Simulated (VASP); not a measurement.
# K2Pt (I4/mmm) in VASP: notebook

Runs on K2Pt. Level: r2SCAN. Tasks: single point.

Program: VASP 6.6.1. These are calculated values, not measurements. Logs are shortened: lines on timing, memory, paths and dates and some standing lists are left out, and cuts for length are marked.

**1. The cell of the first run**

Symmetry: I4/mmm, No. 139, tetragonal system. Conventional cell: a = 6.003 Å, b = 6.003 Å, c = 6.002 Å, α = 90.00°, β = 90.00°, γ = 90.00°. K (site symmetry -4m2) has 2 K at 3.00 Å and 4 Pt at 3.36 Å within 4.0 Å. Pt (site symmetry 4/mmm) has 8 K at 3.36 Å within 4.4 Å.

**2. Single point, r2SCAN**

The input, POSCAR:

```
K2Pt
1.0
    0.0000000000      4.2447625417      3.0010471170
    4.2447625417      0.0000000000      3.0010471170
    4.2447625417      4.2447625417      0.0000000000
K Pt
2 1
Direct
    0.7500000000      0.7500000000      0.7500000000
    0.2500000000      0.2500000000      0.2500000000
    0.0000000000      0.0000000000      0.0000000000
```

The input, INCAR.step1:

```
  ALGO = Normal
  EDIFF = 1E-4
  ENCUT = 520
  GGA = PE
  ISMEAR = 0
  LASPH = True
  LCHARG = False
  LREAL = False
  LWAVE = True
  NBANDS = 21
  NELM = 80
  PREC = Accurate
  SIGMA = 0.05
```

The input, INCAR.step2:

```
  ALGO = Normal
  EDIFF = 1E-6
  ENCUT = 520
  ISIF = 2
  ISMEAR = 0
  ISTART = 1
  LASPH = True
  LCHARG = False
  LMIXTAU = True
  LREAL = False
  LWAVE = False
  METAGGA = R2SCAN
  NBANDS = 21
  NELM = 80
  PREC = Accurate
  SIGMA = 0.05
```

The input, KPOINTS:

```
k-points
0
Gamma
  8 8 8
```

Potentials or basis: VASP PAW PBE potentials, release 64 (K_sv, Pt).

The run is started by

```sh
> cat potpaw_PBE.64/K_sv/POTCAR potpaw_PBE.64/Pt/POTCAR > POTCAR
> cp INCAR.step1 INCAR
> mpirun -np 1 vasp_std > vasp.out
> cp INCAR.step2 INCAR
> mpirun -np 1 vasp_std > vasp.out
```

OUTCAR:

```text
EDIFF = 1E-6
   ENCUT = 520
   ISIF = 2
   ISMEAR = 0
   ISTART = 1
   LASPH = True
   LREAL = False
   METAGGA = R2SCAN
   NELM = 80
   PREC = Accurate

 ion  position               nearest neighbor table
   1  0.750  0.750  0.750-   2 3.00   2 3.00   3 3.36   3 3.36   3 3.36   3 3.36
   2  0.250  0.250  0.250-   1 3.00   1 3.00   3 3.36   3 3.36   3 3.36   3 3.36
   3  0.000  0.000  0.000-   1 3.36   1 3.36   1 3.36   1 3.36   2 3.36   2 3.36   2 3.36   2 3.36

  LATTYP: Found a body centered tetragonal cell.
 ALAT       =     6.0030007555
 C/A-ratio  =     0.9998489886

  Lattice vectors:

 A1 = (   0.0000000000,  -4.2447625417,  -3.0010471170)
 A2 = (   0.0000000000,   4.2447625417,  -3.0010471170)
 A3 = (   4.2447625417,   0.0000000000,   3.0010471170)

Analysis of symmetry for initial positions (statically):
=====================================================================
 Subroutine PRICEL returns:
 Original cell was already a primitive cell.

 Routine SETGRP: Setting up the symmetry group for a
 body centered tetragonal supercell.

 Subroutine GETGRP returns: Found 16 space group operations
 (whereof 16 operations were pure point group operations)
 out of a pool of 16 trial point group operations.

The static configuration has the point symmetry D_4h.

Analysis of symmetry for dynamics (positions and initial velocities):
=====================================================================
 Subroutine PRICEL returns:
 Original cell was already a primitive cell.

 Routine SETGRP: Setting up the symmetry group for a
 body centered tetragonal supercell.

 Subroutine GETGRP returns: Found 16 space group operations
 (whereof 16 operations were pure point group operations)
 out of a pool of 16 trial point group operations.

The dynamic configuration has the point symmetry D_4h.

 Subroutine INISYM returns: Found 16 space group operations
 (whereof 16 operations are pure point group operations),
 and found     1 'primitive' translations

----------------------------------------------------------------------------------------

                                     Primitive cell

  volume of cell :     108.1458

  direct lattice vectors                    reciprocal lattice vectors
     0.000000000  4.244762542  3.001047117    -0.117792219  0.117792219  0.166608514
     4.244762542  0.000000000  3.001047117     0.117792219 -0.117792219  0.166608514
     4.244762542  4.244762542  0.000000000     0.117792219  0.117792219 -0.166608514

  length of vectors
     5.198489476  5.198489476  6.003000756     0.235602230  0.235602230  0.235602230

  position of ions in fractional coordinates (direct lattice)
     0.750000000  0.750000000  0.750000000
     0.250000000  0.250000000  0.250000000
     0.000000000  0.000000000  0.000000000

  ion indices of the primitive-cell ions
   primitive index   ion index
                 1           1
                 2           2
                 3           3

----------------------------------------------------------------------------------------

 KPOINTS: k-points

Automatic generation of k-mesh.
 Grid dimensions read from file:
 generate k-points for:    8    8    8

 Generating k-lattice:

  Cartesian coordinates                     Fractional coordinates (reciprocal lattice)
    -0.014724027  0.014724027  0.020826064     0.125000000 -0.000000000  0.000000000
     0.014724027 -0.014724027  0.020826064    -0.000000000  0.125000000  0.000000000
     0.014724027  0.014724027 -0.020826064     0.000000000  0.000000000  0.125000000

  Length of vectors
     0.029450279  0.029450279  0.029450279

  Shift w.r.t. Gamma in fractional coordinates (k-lattice)
     0.000000000  0.000000000  0.000000000

 Subroutine IBZKPT returns following result:
 ===========================================

 Found     59 irreducible k-points:

 Following reciprocal coordinates:
            Coordinates               Weight
  0.000000  0.000000  0.000000      1.000000
  0.125000  0.000000  0.000000      8.000000
  0.250000  0.000000  0.000000      8.000000
  0.375000  0.000000  0.000000      8.000000
  0.500000  0.000000  0.000000      4.000000
  0.125000  0.125000  0.000000      2.000000
[... 16 lines left out ...]
  0.250000 -0.000000  0.125000     16.000000
  0.375000  0.000000  0.125000     16.000000
 [... further k-points ...]
   k-points           NKPTS =     59   k-points in BZ     NKDIM =     59   number of bands    NBANDS=     21
   number of dos      NEDOS =    301   number of ions     NIONS =      3
   total plane-waves  NPLWV =  76800
   dimension x,y,z NGX =    40 NGY =   40 NGZ =   48
   dimension x,y,z NGXF=    80 NGYF=   80 NGZF=   96
   ions per type =               2   1
   NGX,Y,Z   is equivalent  to a cutoff of  12.79, 12.79, 13.29 a.u.
   NGXF,Y,Z  is equivalent  to a cutoff of  25.58, 25.58, 26.59 a.u.
 SYSTEM =  unknown system
   PREC   = accura    normal or accurate (medium, high low for compatibility)
   ISTART =      1    job   : 0-new  1-cont  2-samecut
   ICHARG =      0    charge: 1-file 2-atom 10-const
   ISPIN  =      1    spin polarized calculation?
   LNONCOLLINEAR =      F non collinear calculations
   LSORBIT =      F    spin-orbit coupling
   LASPH  =      T    aspherical Exc in radial PAW
   ENCUT  =  520.0 eV  38.22 Ry    6.18 a.u.   9.67  9.67 11.16*2*pi/ulx,y,z
   NELM   =     80;   NELMIN=  2; NELMDL=  0     # of ELM steps
   EDIFF  = 0.1E-05   stopping-criterion for ELM
   LREAL  =      F    real-space projection
   EDIFFG = 0.1E-04   stopping-criterion for IOM
   NSW    =      0    number of steps for IOM
   IBRION =     -1    ionic relax: 0-MD 1-quasi-New 2-CG
   NFREE  =      0    steps in history (QN), initial steepest desc. (CG)
   ISIF   =      2    stress and relaxation
   ISYM   =      2    0-nonsym 1-usesym 2-fastsym
   POTIM  = 0.5000    time-step for ionic-motion
   TEBEG  =    0.0;   TEEND  =   0.0 temperature during run
   PSTRESS=    0.0 pullay stress
   NELECT =      28.0000    total number of electrons
   NUPDOWN=      -1.0000    fix difference up-down
   EMIN   =  10.00;   EMAX   =-10.00  energy-range for DOS
   EFERMI =   0.00;   METHOD = LEGACY
   ISMEAR =     0;   SIGMA  =   0.05  broadening in eV -4-tet -1-fermi 0-gaus
   EFERMI_NEDOS =   21; number of points for ismear=-14 and -15
   IALGO  =     38    algorithm
   IMIX   =      4    mixing-type and parameters
     AMIX     =   0.40;   BMIX     =  1.00
     AMIX_MAG =   1.60;   BMIX_MAG =  1.00
  volume/ion in A,a.u.               =      36.05       243.27
  Fermi-wavevector in a.u.,A,eV,Ry     =   1.043416  1.971771 14.812903  1.088718
  Thomas-Fermi vector in A             =   2.178125
   LORBIT       =      0    0 simple, 1 ext, 2 COOP (PROOUT), +10 PAW based schemes
   METAGGA = R2SCAN    functional components
   LHFCALC =     F    Hartree Fock is set to
   AEXX    =    0.0000 exact exchange contribution
   IVDW    =     0    specifies the selected vdW correction
   LEPSILON=     F    determine dielectric tensor
   LRPA    =     F    only Hartree local field effects (RPA)
 non-spin polarized calculation
 Gauss-broadening in eV      SIGMA  =   0.05
  energy-cutoff  :      520.00
  volume of cell :      108.15
 maximum number of plane-waves:      2930
   NGX = 19   NGY = 19   NGZ = 23

 number of electron      28.0000001 magnetization

 Free energy of the ion-electron system (eV)
  ---------------------------------------------------
  ext. energy  EPLUGINS =         0.00000000
  ---------------------------------------------------
  free energy    TOTEN  =       -63.08316864 eV

  energy without entropy =      -63.08316864  energy(sigma->0) =      -63.08316864

 E-fermi :   0.6467     XC(G=0):  -8.0472

 val. band max:        0.4398184011   @ k =   0.5000   0.5000   0.0000
 cond. band min:       1.7337246697   @ k =   0.5000   0.0000   0.5000
 fundamental gap:      1.2939062686
 Fermi energy:         0.6467490692

 k-point     1 :       0.0000    0.0000    0.0000
  band No.  band energies     occupation
      1     -31.5563      2.00000
      2     -31.3139      2.00000
      3     -15.1062      2.00000
      4     -14.1414      2.00000
      5     -14.1414      2.00000
      6     -14.0028      2.00000
[... 13 lines left out ...]
     20       6.9981      0.00000
     21       8.0731      0.00000

 k-point     2 :       0.1250    0.0000    0.0000
  band No.  band energies     occupation
      1     -31.5473      2.00000
      2     -31.3234      2.00000
      3     -15.0554      2.00000
      4     -14.1390      2.00000
      5     -14.1373      2.00000
      6     -14.0093      2.00000
[... 13 lines left out ...]
     20       7.5218      0.00000
     21       7.6976      0.00000

 k-point     3 :       0.2500    0.0000    0.0000
  band No.  band energies     occupation
      1     -31.5215      2.00000
      2     -31.3502      2.00000
      3     -14.9093      2.00000
      4     -14.1303      2.00000
      5     -14.1252      2.00000
      6     -14.0272      2.00000
[... 13 lines left out ...]
     20       7.0088      0.00000
     21       8.2538      0.00000

 k-point     4 :       0.3750    0.0000    0.0000
  band No.  band energies     occupation
      1     -31.4827      2.00000
      2     -31.3901      2.00000
      3     -14.6851      2.00000
      4     -14.1291      2.00000
      5     -14.1078      2.00000
      6     -14.1055      2.00000
[... 13 lines left out ...]
     20       7.0743      0.00000
     21       7.7138      0.00000

 k-point     5 :       0.5000    0.0000    0.0000
  band No.  band energies     occupation
      1     -31.4367      2.00000
      2     -31.4365      2.00000
      3     -14.4129      2.00000
      4     -14.4094      2.00000
      5     -14.0920      2.00000
      6     -14.0808      2.00000
[... 13 lines left out ...]
     20       7.2120      0.00000
     21       7.7803      0.00000
[... 382 lines left out ...]
     20       6.1058      0.00000
     21       6.1058      0.00000

 k-point    22 :       0.1250    0.0000    0.1250
  band No.  band energies     occupation
      1     -31.5554      2.00000
      2     -31.3146      2.00000
      3     -15.1077      2.00000
      4     -14.1601      2.00000
      5     -14.1408      2.00000
      6     -14.0037      2.00000
[... 13 lines left out ...]
     20       7.3274      0.00000
     21       7.5305      0.00000

 k-point    23 :       0.2500   -0.0000    0.1250
  band No.  band energies     occupation
      1     -31.5457      2.00000
      2     -31.3246      2.00000
      3     -15.0584      2.00000
      4     -14.1720      2.00000
      5     -14.1365      2.00000
      6     -14.0110      2.00000
[... 13 lines left out ...]
     20       6.9774      0.00000
     21       8.0418      0.00000

 k-point    24 :       0.3750    0.0000    0.1250
  band No.  band energies     occupation
      1     -31.5195      2.00000
      2     -31.3518      2.00000
      3     -14.9133      2.00000
      4     -14.1694      2.00000
      5     -14.1244      2.00000
      6     -14.0304      2.00000
[... 13 lines left out ...]
     20       6.7470      0.00000
     21       7.6949      0.00000

 [... further k-points ...]
[... 5 lines left out ...]
  --------------------------------------------------------------------------------------
  -------------------------------------------------------------------------------------
  Total       -2.1672346     -2.1672346      2.9757524      0.0000000     -0.0000000      0.0000000
  in kB      -32.1075307    -32.1075307     44.0857024      0.0000000     -0.0000000      0.0000000
  external PRESSURE =      -6.7097863 kB  Pullay stress =       0.0000000 kB

 VOLUME and BASIS-vectors are now :
 -----------------------------------------------------------------------------
  energy-cutoff  :      520.00
  volume of cell :      108.15
      direct lattice vectors                 reciprocal lattice vectors
     0.000000000  4.244762542  3.001047117    -0.117792219  0.117792219  0.166608514
     4.244762542  0.000000000  3.001047117     0.117792219 -0.117792219  0.166608514
     4.244762542  4.244762542  0.000000000     0.117792219  0.117792219 -0.166608514

 POSITION                                       TOTAL-FORCE (eV/Angst)
 -----------------------------------------------------------------------------------
      6.36714      6.36714      4.50157        -0.000000      0.000000     -0.000000
      2.12238      2.12238      1.50052        -0.000000      0.000000     -0.000000
      0.00000      0.00000      0.00000         0.000000     -0.000000      0.000000
 -----------------------------------------------------------------------------------
    total drift:                                0.000000     -0.000000      0.000000

  FREE ENERGIE OF THE ION-ELECTRON SYSTEM (eV)
  ---------------------------------------------------
  free  energy   TOTEN  =       -63.0831686395 eV

  energy  without entropy=      -63.0831686395  energy(sigma->0) =      -63.08316864
```

Wall time 7.4 min (1 thread of AMD EPYC 7R13 (Zen 3), shared host); peak memory 0.34 GiB.

Results:

```
Free energy            : -63.0832 eV
Pressure               : -0.7 GPa
Band gap on the k mesh : 1.29 eV (least direct gap 1.33 eV)
```

Caveat: the stress differs along the axes, from -3 to 4 GPa; the PAW data sets were made with another functional, which shifts forces and pressure a little; spin-orbit coupling is left out, which moves the levels of the heavy elements. A k mesh can miss the band edges.

**3. Single point, r2SCAN**

The input, POSCAR:

```
K2Pt
1.0
    0.0000000000      3.3690702620      4.7638653505
    3.3690702620      0.0000000000      4.7638653505
    3.3690702620      3.3690702620      0.0000000000
K Pt
2 1
Direct
    0.7500000000      0.7500000000      0.7500000000
    0.2500000000      0.2500000000      0.2500000000
    0.0000000000      0.0000000000      0.0000000000
```

The input, INCAR.step1:

```
PREC = Accurate
ENCUT = 520
ISMEAR = 0
SIGMA = 0.05
LREAL = False
LASPH = True
NELM = 100
NBANDS = 21
GGA = PE
ALGO = Normal
EDIFF = 1E-4
LWAVE = True
LCHARG = False
```

The input, INCAR.step2:

```
PREC = Accurate
ENCUT = 520
EDIFF = 1E-6
ISMEAR = 0
SIGMA = 0.05
LREAL = False
LASPH = True
NELM = 100
ALGO = Normal
ISIF = 2
LWAVE = False
LCHARG = False
METAGGA = R2SCAN
LMIXTAU = True
NBANDS = 21
ISTART = 1
```

The input, KPOINTS:

```
Automatic mesh
0
Gamma
  8 8 8
```

Potentials or basis: VASP PAW PBE potentials, release 64 (K_sv, Pt).

The run is started by

```sh
> cat potpaw_PBE.64/K_sv/POTCAR potpaw_PBE.64/Pt/POTCAR > POTCAR
> cp INCAR.step1 INCAR
> mpirun -np 1 vasp_std > vasp.out
> cp INCAR.step2 INCAR
> mpirun -np 1 vasp_std > vasp.out
```

It took 10 min on 1 thread of AMD EPYC 7R13 (Zen 3), shared host; peak memory 0.35 GiB.

It converged, with:

- Free energy: -62.9472 eV
- Pressure: -0.9 GPa
- Band gap on the k mesh: 0.45 eV (least direct gap 0.52 eV)

Stress tensor (GPa, compression positive):
```
 2.35  0.00  0.00
 0.00  2.35  0.00
 0.00  0.00 -7.38
```

Levels at points of the mesh, in eV from the valence-band top:
| k point | band 11 | band 12 | band 13 | band 14 | band 15 | band 16 | band 17 | band 18 |
| --- | --- | --- | --- | --- | --- | --- | --- | --- |
| (0.00, 0.00, 0.00) | -0.41 | -0.41 | -0.33 | -0.14 | 2.34 | 3.89 | 3.89 | 4.04 |
| (0.50, 0.00, 0.00) | -0.50 | -0.47 | -0.22 | -0.02 | 1.15 | 2.96 | 4.41 | 5.03 |
| (0.50, 0.50, 0.00) | -0.54 | -0.54 | -0.51 | -0.07 | 0.45 | 3.29 | 4.97 | 5.28 |
| (0.50, 0.00, 0.50) | -0.52 | -0.41 | -0.02 | 0.00 | 1.97 | 3.38 | 3.62 | 3.80 |

Caveat: the stress differs along the axes, from -7 to 2 GPa; the PAW data sets were made with another functional, which shifts forces and pressure a little; spin-orbit coupling is left out, which moves the levels of the heavy elements. A k mesh can miss the band edges.
